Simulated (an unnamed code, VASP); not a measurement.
## Ta2Si (I4/mcm): VASP beside the unnamed code

Aim: how closely do two programs agree when they are given the same cell, functional and k mesh? The cell is taken from a series of runs on this material, whose earlier steps may have relaxed, scaled, displaced or heated it; both programs get it as it stands.

Calculated with the unnamed code; plane waves, with VASP 6.6.1 beside it; r2SCAN.

## Step 1: The structure

It takes space group I4/mcm (No. 140, tetragonal). Conventional cell: a = 6.176 Å, b = 6.176 Å, c = 5.047 Å, α = 90.00°, β = 90.00°, γ = 90.00°. Ta has 4 Si at 2.63 Å and 3 Ta at 2.86 to 2.94 Å nearest. Nearest to Si lie 2 Si at 2.52 Å and 8 Ta at 2.63 Å. Farther neighbours are not listed.

As a file:

```
Ta Si
1.0
    -3.08776    3.08776    2.52364
     3.08776   -3.08776    2.52364
     3.08776    3.08776   -2.52364
Ta Si
4 2
Direct
  0.66359 0.83641 0.50000
  0.83641 0.33641 0.17281
  0.33641 0.16359 0.50000
  0.16359 0.66359 0.82719
  0.25000 0.25000 0.00000
  0.75000 0.75000 0.00000
```

## Step 2: VASP: relaxation of cell and atoms, r2SCAN

The relaxed volume is the usual yardstick between codes: in a stiff, nearly cubic crystal its relative difference is about their pressure difference at one cell divided by the bulk modulus.

Lines of VASP's logs that name or quote its potential files are left out.

Input file INCAR:

```
SYSTEM = Ta2Si
PREC = Accurate
ENCUT = 550
EDIFF = 1E-07
NELM = 120
ISMEAR = -1
SIGMA = 0.05
LREAL = .FALSE.
ALGO = Normal
METAGGA = R2SCAN
LASPH = .TRUE.
NBANDS = 32
LORBIT = 11
LWAVE = .FALSE.
LCHARG = .FALSE.
ISIF = 3
IBRION = 2
NSW = 80
EDIFFG = -0.005
GGA_COMPAT = .FALSE.
NELMIN = 4
LMIXTAU = .TRUE.
KPAR = 2
```

Input file POSCAR:

```
Ta2Si
1.0
   -3.0877630000      3.0877630000      2.5236410000
    3.0877630000     -3.0877630000      2.5236410000
    3.0877630000      3.0877630000     -2.5236410000
Ta Si
4 2
Direct
    0.6635931903      0.8364068097      0.5000000000
    0.8364068097      0.3364068097      0.1728136194
    0.3364068097      0.1635931903      0.5000000000
    0.1635931903      0.6635931903      0.8271863806
    0.2500000000      0.2500000000      0.0000000000
    0.7500000000      0.7500000000      0.0000000000
```

Input file KPOINTS:

```
Automatic mesh
0
Gamma
10 10 10
0 0 0
```

The projector-augmented-wave data sets are Ta_pv and Si (PBE family, release 64).

Launch:

```
mpirun -np 2 vasp_std
```

Numbers of over 12 decimals in the logs are rounded to 6 here.

Log:

```text
[banner, memory and clock lines left out]
running    2 mpi-ranks, on    1 nodes
 distrk:  each k-point on    1 cores,    2 groups
 distr:  one band on    1 cores,    1 groups

 POSCAR found type information on POSCAR TaSi
 POSCAR found :  2 types and       6 ions
|                                                                             |
|               ----> ADVICE to this user running VASP <----                  |
|                                                                             |
|     You enforced a specific xc type in the INCAR file but a different       |
|     [... a line on the potential file left out ...]
|     I HOPE YOU KNOW WHAT YOU ARE DOING!                                     |
|                                                                             |

 LDA part: xc-table for (None), standard interpolation
 POSCAR, INCAR and KPOINTS ok, starting setup
 FFT: planning ... GRIDC
 FFT: planning ... GRID_SOFT
 FFT: planning ... GRID
 WAVECAR not read
 entering main loop
       N       E                     dE             d eps       ncg     rms          rms(c)
DAV:   1     0.316555714411E+03    0.31656E+03   -0.30161E+04  6528   0.177E+03
DAV:   2    -0.208073716456E+03   -0.52463E+03   -0.51532E+03  7192   0.483E+02
DAV:   3    -0.229980546455E+03   -0.21907E+02   -0.21374E+02  8544   0.844E+01
DAV:   4    -0.230410427257E+03   -0.42988E+00   -0.42798E+00  8032   0.114E+01
DAV:   5    -0.230420949350E+03   -0.10522E-01   -0.10518E-01  8360   0.158E+00    0.325E+01
DAV:   6    -0.216081047428E+03    0.14340E+02   -0.10135E+01  8160   0.232E+01    0.140E+01
DAV:   7    -0.213264756737E+03    0.28163E+01   -0.24983E+00  7920   0.930E+00    0.314E+00
DAV:   8    -0.215547785144E+03   -0.22830E+01   -0.15700E+00  7264   0.771E+00    0.193E+00
DAV:   9    -0.215537403023E+03    0.10382E-01   -0.14072E-01  7864   0.236E+00    0.487E-01
DAV:  10    -0.215492170268E+03    0.45233E-01   -0.40940E-02  7536   0.146E+00    0.403E-01
DAV:  11    -0.215497529737E+03   -0.53595E-02   -0.67611E-03  7952   0.609E-01    0.207E-01
DAV:  12    -0.215495190776E+03    0.23390E-02   -0.14102E-02  7488   0.809E-01    0.522E-02
DAV:  13    -0.215494603191E+03    0.58759E-03   -0.55947E-04  8016   0.172E-01    0.584E-02
DAV:  14    -0.215494891334E+03   -0.28814E-03   -0.54078E-05  7792   0.472E-02    0.424E-02
DAV:  15    -0.215495026984E+03   -0.13565E-03   -0.27150E-04  7696   0.125E-01    0.606E-03
DAV:  16    -0.215495038559E+03   -0.11575E-04   -0.24012E-05  7920   0.345E-02    0.755E-03
DAV:  17    -0.215495039914E+03   -0.13550E-05   -0.10575E-06  7104   0.781E-03    0.434E-03
DAV:  18    -0.215495038704E+03    0.12096E-05   -0.10912E-06  6976   0.766E-03    0.339E-03
DAV:  19    -0.215495040308E+03   -0.16040E-05   -0.46578E-07  6856   0.571E-03    0.177E-03
DAV:  20    -0.215495039408E+03    0.89984E-06   -0.13909E-07  4736   0.309E-03    0.397E-04
DAV:  21    -0.215495039514E+03   -0.10565E-06   -0.10052E-08  4488   0.740E-04    0.270E-04
DAV:  22    -0.215495039569E+03   -0.54820E-07   -0.30275E-09  4328   0.457E-04
   1 F= -.21549504E+03 E0= -.21548280E+03  d E =-.215495E+03
 curvature:   0.00 expect dE= 0.000E+00 dE for cont linesearch  0.000E+00
 trial: gam= 0.00000 g(F)=  0.660E-06 g(S)=  0.225E-03 ort = 0.000E+00 (trialstep = 0.100E+01)
 search vector abs. value=  0.226E-03
 bond charge predicted
       N       E                     dE             d eps       ncg     rms          rms(c)
DAV:   1    -0.215495571418E+03   -0.53190E-03   -0.27760E-02  6544   0.103E+00    0.118E-01
DAV:   2    -0.215495155299E+03    0.41612E-03   -0.66692E-04  8112   0.172E-01    0.607E-02
DAV:   3    -0.215495118740E+03    0.36560E-04   -0.24944E-04  8368   0.114E-01    0.231E-02
DAV:   4    -0.215495143075E+03   -0.24335E-04   -0.33036E-05  8216   0.363E-02    0.162E-02
DAV:   5    -0.215495134589E+03    0.84865E-05   -0.17158E-05  7608   0.261E-02    0.783E-03
DAV:   6    -0.215495143345E+03   -0.87562E-05   -0.10487E-05  7704   0.212E-02    0.190E-03
DAV:   7    -0.215495143334E+03    0.10413E-07   -0.98040E-07  6984   0.692E-03
   2 F= -.21549514E+03 E0= -.21548286E+03  d E =-.103765E-03
 trial-energy change:   -0.000104  1 .order   -0.000101   -0.000226    0.000025
 step:   0.9076(harm=  0.9013)  dis= 0.00006  next Energy=  -215.495144 (dE=-0.105E-03)
 reached required accuracy - stopping structural energy minimisation
```

Parts of OUTCAR (step 2):

```text
ion  position               nearest neighbor table
   1  0.664  0.836  0.500-   5 2.63   6 2.63   6 2.63   5 2.63   3 2.86   3 2.94   3 2.94   2 3.23
                             4 3.23   4 3.23   2 3.23   4 3.27   2 3.27   2 3.27   4 3.27
   2  0.836  0.336  0.173-   5 2.63   6 2.63   6 2.63   5 2.63   4 2.86   4 2.94   4 2.94   1 3.23
                             3 3.23   3 3.23   1 3.23   3 3.27   1 3.27   1 3.27   3 3.27
   3  0.336  0.164  0.500-   6 2.63   5 2.63   5 2.63   6 2.63   1 2.86   1 2.94   1 2.94   4 3.23
                             4 3.23   2 3.23   2 3.23   4 3.27   2 3.27   4 3.27   2 3.27
   4  0.164  0.664  0.827-   6 2.63   5 2.63   5 2.63   6 2.63   2 2.86   2 2.94   2 2.94   3 3.23
                             1 3.23   1 3.23   3 3.23   1 3.27   3 3.27   3 3.27   1 3.27
   5  0.250  0.250  0.000-   6 2.52   6 2.52   2 2.63   3 2.63   4 2.63   2 2.63   3 2.63   4 2.63
                             1 2.63   1 2.63
   6  0.750  0.750  0.000-   5 2.52   5 2.52   1 2.63   2 2.63   4 2.63   3 2.63   1 2.63   3 2.63
                             4 2.63   2 2.63

  LATTYP: Found a body centered tetragonal cell.
 ALAT       =     6.1755260000
 C/A-ratio  =     0.8173039835

 Subroutine GETGRP returns: Found 16 space group operations
 (whereof  8 operations were pure point group operations)

The static configuration has the point symmetry C_4h.
 The point group associated with its full space group is D_4h.

 Found    102 irreducible k-points:

   k-points           NKPTS =    102   k-points in BZ     NKDIM =    102   number of bands    NBANDS=     32

   dimension x,y,z NGX =    40 NGY =   40 NGZ =   40
   dimension x,y,z NGXF=    80 NGYF=   80 NGZF=   80

   ENCUT  =  550.0 eV  40.42 Ry    6.36 a.u.   9.64  9.64  9.64*2*pi/ulx,y,z

   NELECT =      52.0000    total number of electrons

 k-points in reciprocal lattice and weights: Automatic mesh
   0.00000000  0.00000000  0.00000000       0.001
   0.10000000  0.00000000 -0.00000000       0.008
   0.20000000  0.00000000 -0.00000000       0.008
   0.30000000 -0.00000000  0.00000000       0.008
   0.40000000  0.00000000  0.00000000       0.008
   0.50000000  0.00000000  0.00000000       0.004
   0.10000000  0.10000000 -0.00000000       0.008
   0.20000000  0.10000000 -0.00000000       0.016
   0.30000000  0.10000000  0.00000000       0.016
[...]
-0.40000000 -0.40000000  0.40000000       0.002
   0.50000000  0.50000000  0.50000000       0.001

 average (electrostatic) potential at core
       1 -40.8306       2 -40.8306       3 -40.8306       4 -40.8306       5 -84.6383
       6 -84.6383

 E-fermi :   7.4886

 k-point     1 :       0.0000    0.0000    0.0000
  band No.  band energies     occupation
    ...
     20       4.7355      2.00000
     21       4.7854      2.00000
     22       4.7854      2.00000
     23       4.8312      2.00000
     24       5.2886      2.00000
     25       7.7178      0.02022
     26       7.7584      0.00903
     27       8.4914      0.00000
     28       8.9536      0.00000
     29       8.9536      0.00000
    ...

 k-point     2 :       0.1000    0.0000   -0.0000
  band No.  band energies     occupation
    ...
     21       4.7148      2.00000
     22       4.8407      2.00000
     23       4.8555      2.00000
     24       5.6035      2.00000
     25       7.4038      1.68974
     26       7.6245      0.12371
     27       8.3744      0.00000
     28       8.7887      0.00000
     29       8.9979      0.00000
     30       9.3045      0.00000
    ...

 k-point     3 :       0.2000    0.0000   -0.0000
  band No.  band energies     occupation
    ...
     22       4.9704      2.00000
     23       5.0288      2.00000
     24       5.8884      2.00000
     25       6.9195      1.99998
     26       7.2211      1.99054
     27       8.0812      0.00001
     28       8.7527      0.00000
     29       9.1550      0.00000
     30       9.5865      0.00000
     31       9.6806      0.00000
    ...

  Total        0.0194117      0.0194117     -0.0024798      0.0000000      0.0000000      0.0000000
  in kB        0.3231739      0.3231739     -0.0412844      0.0000000      0.0000000      0.0000000
  external PRESSURE =       0.2016878 kB  Pullay stress =       0.0000000 kB

  energy-cutoff  :      550.00
  volume of cell :       96.24
      direct lattice vectors                 reciprocal lattice vectors
    -3.085977803  3.085977803  2.526339625     0.000000000  0.162023200  0.197914799
     3.085977803 -3.085977803  2.526339625     0.162023200  0.000000000  0.197914799
     3.085977803  3.085977803 -2.526339625     0.162023200  0.162023200  0.000000000

 POSITION                                       TOTAL-FORCE (eV/Angst)
 -----------------------------------------------------------------------------------
      2.07635      1.00963      2.52634         0.000676     -0.000676     -0.000000
     -1.00963      2.07635      2.52634         0.000676      0.000676      0.000000
      1.00963      2.07635      0.00000        -0.000676      0.000676     -0.000000
      4.09560      1.00963      0.00000        -0.000676     -0.000676     -0.000000
      3.08598      3.08598     -1.26317        -0.000000      0.000000      0.000000
      3.08598      3.08598      1.26317         0.000000      0.000000      0.000000
 -----------------------------------------------------------------------------------
    total drift:                               -0.000000     -0.000000      0.000000

  FREE ENERGIE OF THE ION-ELECTRON SYSTEM (eV)
  ---------------------------------------------------
  free  energy   TOTEN  =      -215.4951433344 eV

  energy  without entropy=     -215.4705862977  energy(sigma->0) =     -215.48286482

 reached required accuracy - stopping structural energy minimisation

 total charge
# of ion       s       p       d       tot
------------------------------------------
    1        0.328   6.204   2.342   8.874
    2        0.328   6.204   2.342   8.874
    3        0.328   6.204   2.342   8.874
    4        0.328   6.204   2.342   8.874
    5        0.730   1.028   0.000   1.758
    6        0.730   1.028   0.000   1.758
--------------------------------------------------
tot          2.772  26.873   9.367  39.012

[... 3 further parts left out ...]
```

(Part 1 of 2 ends here.)

[Lines on the potential files, build, host, timing and source positions are cut from VASP's logs without a mark.]

[Logs are printed without paths, hosts, clocks, repeated set-up lines and the standing remarks that a program may print on its own settings, such as how far it seeks lower states.]

[Hosts, paths, dates, database ids (printed as entryN), source tags and the programs' standing remarks are cut or masked in the printed files.]

[VASP runs that did not converge can be left out without a line of their own.]
